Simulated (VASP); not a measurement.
# ZnAg (Pm-3m) in VASP: relaxation of cell and atoms with PBEsol

Aim: the relaxation of cell and atoms of ZnAg with PBEsol.

All numbers are computed with VASP 6.6.1; they aren't measurements. Logs are shortened: lines on timing, memory, paths and dates and some standing lists are left out, and cuts for length are marked.

## Step 1: The cell of the first run

The structure is cubic, space group Pm-3m (No. 221). The conventional cell has a = 3.156 Å, b = 3.156 Å, c = 3.156 Å, α = 90.00°, β = 90.00°, γ = 90.00°. Within 3.6 Å of Zn (site symmetry m-3m) lie 8 Ag at 2.73 Å and 6 Zn at 3.16 Å. Ag (site symmetry m-3m) has 8 Zn at 2.73 Å and 6 Ag at 3.16 Å within 3.6 Å.

## Step 2: Relaxation of cell and atoms, PBEsol

File INCAR:

```
ALGO = Normal ; EDIFF = 1E-7
EDIFFG = -0.005 ; ENCUT = 500
GGA = PS ; GGA_COMPAT = False
IBRION = 2 ; ISIF = 3
ISMEAR = -1 ; LASPH = True
LCHARG = False ; LREAL = False
LWAVE = False ; NELM = 120
NELMIN = 4 ; NSW = 70
PREC = Accurate ; SIGMA = 0.05
```

File KPOINTS:

```
k-points
0
Gamma
  13 13 13
```

File POSCAR:

```
ZnAg
1.0
    3.1560000000      0.0000000000      0.0000000000
    0.0000000000      3.1560000000      0.0000000000
    0.0000000000      0.0000000000      3.1560000000
Zn Ag
1 1
Direct
    0.5000000000      0.5000000000      0.5000000000
    0.0000000000      0.0000000000      0.0000000000
```

Potentials or basis: VASP PAW PBE potentials, release 64 (Zn, Ag).

Run with:

```
$ cat potpaw_PBE.64/Zn/POTCAR potpaw_PBE.64/Ag/POTCAR > POTCAR
$ mpirun -np 1 vasp_std > vasp.out
```

OUTCAR:

```text
EDIFF = 1E-7
   EDIFFG = -0.005
   ENCUT = 500
   GGA = PS
   IBRION = 2
   ISIF = 3
   ISMEAR = -1
   LASPH = True
   LREAL = False
   NELM = 120
   NELMIN = 4
   NSW = 70
   PREC = Accurate

 ion  position               nearest neighbor table
   1  0.500  0.500  0.500-   2 2.73   2 2.73   2 2.73   2 2.73   2 2.73   2 2.73   2 2.73   2 2.73

   2  0.000  0.000  0.000-   1 2.73   1 2.73   1 2.73   1 2.73   1 2.73   1 2.73   1 2.73   1 2.73

  LATTYP: Found a simple cubic cell.
 ALAT       =     3.1560000000

  Lattice vectors:

 A1 = (   3.1560000000,   0.0000000000,   0.0000000000)
 A2 = (   0.0000000000,   3.1560000000,   0.0000000000)
 A3 = (   0.0000000000,   0.0000000000,   3.1560000000)

Analysis of symmetry for initial positions (statically):
=====================================================================
 Subroutine PRICEL returns:
 Original cell was already a primitive cell.

 Routine SETGRP: Setting up the symmetry group for a
 simple cubic supercell.

 Subroutine GETGRP returns: Found 48 space group operations
 (whereof 48 operations were pure point group operations)
 out of a pool of 48 trial point group operations.

The static configuration has the point symmetry O_h .

Analysis of symmetry for dynamics (positions and initial velocities):
=====================================================================
 Subroutine PRICEL returns:
 Original cell was already a primitive cell.

 Routine SETGRP: Setting up the symmetry group for a
 simple cubic supercell.

 Subroutine GETGRP returns: Found 48 space group operations
 (whereof 48 operations were pure point group operations)
 out of a pool of 48 trial point group operations.

The dynamic configuration has the point symmetry O_h .

 Subroutine INISYM returns: Found 48 space group operations
 (whereof 48 operations are pure point group operations),
 and found     1 'primitive' translations

----------------------------------------------------------------------------------------

                                     Primitive cell

  volume of cell :      31.4348

  direct lattice vectors                    reciprocal lattice vectors
     3.156000000  0.000000000  0.000000000     0.316856781  0.000000000  0.000000000
     0.000000000  3.156000000  0.000000000     0.000000000  0.316856781  0.000000000
     0.000000000  0.000000000  3.156000000     0.000000000  0.000000000  0.316856781

  length of vectors
     3.156000000  3.156000000  3.156000000     0.316856781  0.316856781  0.316856781
[... 103 lines left out ...]
  Fermi-wavevector in a.u.,A,eV,Ry     =   1.475187  2.787699 29.608687  2.176177
  Thomas-Fermi vector in A             =   2.589867
   LORBIT       =      0    0 simple, 1 ext, 2 COOP (PROOUT), +10 PAW based schemes
   GGA     = PS    functional components
   LHFCALC =     F    Hartree Fock is set to
   AEXX    =    0.0000 exact exchange contribution
   IVDW    =     0    specifies the selected vdW correction
   LEPSILON=     F    determine dielectric tensor
   LRPA    =     F    only Hartree local field effects (RPA)
 conjugate gradient relaxation of ions
 non-spin polarized calculation
  energy-cutoff  :      500.00
  volume of cell :       31.43
 maximum number of plane-waves:       813
 NGX is ok and might be reduce to    24
   NGX = 11   NGY = 11   NGZ = 11

--------------------------------------- Ionic step        1  -------------------------------------------

 number of electron      23.0000018 magnetization

 Free energy of the ion-electron system (eV)
  ---------------------------------------------------
  ext. energy  EPLUGINS =         0.00000000
  ---------------------------------------------------
  free energy    TOTEN  =        -5.00717418 eV

  energy without entropy =       -5.00142832  energy(sigma->0) =       -5.00430125

------------------------ aborting loop because EDIFF is reached ----------------------------------------

  FORCE on cell =-STRESS in cart. coord.  units (eV):
  Direction    XX          YY          ZZ          XY          YZ          ZX
  --------------------------------------------------------------------------------------
  -------------------------------------------------------------------------------------
  Total       -0.6991254     -0.6991254     -0.6991254     -0.0000000     -0.0000000     -0.0000000
  in kB      -35.6331855    -35.6331855    -35.6331855     -0.0000000     -0.0000000     -0.0000000
  external PRESSURE =     -35.6331855 kB  Pullay stress =       0.0000000 kB
[... 59 lines left out ...]
--------------------------------------- Ionic step        3  -------------------------------------------

 number of electron      22.9999974 magnetization

 Free energy of the ion-electron system (eV)
  ---------------------------------------------------
  ext. energy  EPLUGINS =         0.00000000
  ---------------------------------------------------
  free energy    TOTEN  =        -5.02006182 eV

  energy without entropy =       -5.01428096  energy(sigma->0) =       -5.01717139

 E-fermi :   6.5802     XC(G=0): -12.4447

 val. band max:        6.5626779267   @ k =   0.4615   0.3077   0.3077
 cond. band min:       6.6025252532   @ k =   0.3846   0.2308   0.2308
 fundamental gap:      0.0398473265
 Fermi energy:         6.5801886324

 k-point     1 :       0.0000    0.0000    0.0000
  band No.  band energies     occupation
      1      -3.1902      2.00000
      2      -1.4558      2.00000
      3      -1.4558      2.00000
      4      -0.7892      2.00000
      5      -0.7892      2.00000
      6      -0.7892      2.00000
      7       1.0158      2.00000
      8       1.0158      2.00000
      9       2.2039      2.00000
     10       2.2039      2.00000
     11       2.2039      2.00000
     12      11.9692      0.00000
     13      11.9692      0.00000
     14      11.9692      0.00000
[... 401 lines left out ...]
      2      -1.2821      2.00000
      3      -1.0256      2.00000
      4      -0.9056      2.00000
      5      -0.6858      2.00000
      6       0.1569      2.00000
      7       1.0440      2.00000
      8       1.6613      2.00000
      9       1.7740      2.00000
     10       2.0410      2.00000
     11       2.3592      2.00000
     12       5.9185      2.00000
     13       9.2924      0.00000
     14      12.9651      0.00000
     15      16.8305      0.00000

 [... further k-points ...]

------------------------ aborting loop because EDIFF is reached ----------------------------------------

  FORCE on cell =-STRESS in cart. coord.  units (eV):
  Direction    XX          YY          ZZ          XY          YZ          ZX
  --------------------------------------------------------------------------------------
  -------------------------------------------------------------------------------------
  Total        0.0063980      0.0063980      0.0063980     -0.0000000      0.0000000     -0.0000000
  in kB        0.3378985      0.3378985      0.3378985     -0.0000000      0.0000000     -0.0000000
  external PRESSURE =       0.3378985 kB  Pullay stress =       0.0000000 kB
[... 17 lines left out ...]
  FREE ENERGIE OF THE ION-ELECTRON SYSTEM (eV)
  ---------------------------------------------------
  free  energy   TOTEN  =        -5.0200618195 eV

  energy  without entropy=       -5.0142809614  energy(sigma->0) =       -5.01717139

 reached required accuracy - stopping structural energy minimisation
```

CONTCAR:

```text
ZnAg
   1.00000000000000
     3.1188197371347997    0.0000000000000000   -0.0000000000000000
    -0.0000000000000000    3.1188197371347997    0.0000000000000000
    -0.0000000000000000   -0.0000000000000000    3.1188197371347997
  Zn              Ag
     1     1
Direct
     0.5000000000000000    0.5000000000000000    0.5000000000000000
     0.0000000000000000    0.0000000000000000    0.0000000000000000

  0.00000000E+00  0.00000000E+00  0.00000000E+00
  0.00000000E+00  0.00000000E+00  0.00000000E+00
```

It took 81 s on 1 thread of Intel Xeon 8481C, shared host; peak memory 0.17 GiB.

Results:

```
Free energy                           : -5.0201 eV
Relaxed volume                        : 15.17 Å³/atom
Relaxed cell                          : a = 3.119 Å, b = 3.119 Å, c = 3.119 Å, α = 90.00°, β = 90.00°, γ = 90.00°
Space group after relaxing (to 0.1 Å) : Pm-3m (No. 221)
Energy gained by relaxing             : 6.4 meV/atom
Ionic steps                           : 3
Pressure after relaxing               : 0.0 GPa
Band gap on the k mesh                : zero (an odd number of electrons rules out a gap without spin polarisation)
```

Step by step:
```
step  energy change (eV)  largest force (eV/Å)  pressure (GPa)  volume (Å³)
   1              0.0000                0.0000           -3.56        31.43
   2             -0.0102                0.0000            1.85        29.87
   3             -0.0129                0.0000            0.03        30.34
```

Final structure:
```xyz
2
Lattice="3.1188 0.0000 0.0000 0.0000 3.1188 0.0000 0.0000 0.0000 3.1188" Properties=species:S:1:pos:R:3 pbc="T T T"
Zn    1.5594    1.5594    1.5594
Ag    0.0000    0.0000    0.0000
```

Caveat: the PAW data sets were made with another functional, which shifts forces and pressure a little.

The gap in the log of VASP goes by the Fermi energy; the results here count the filled bands.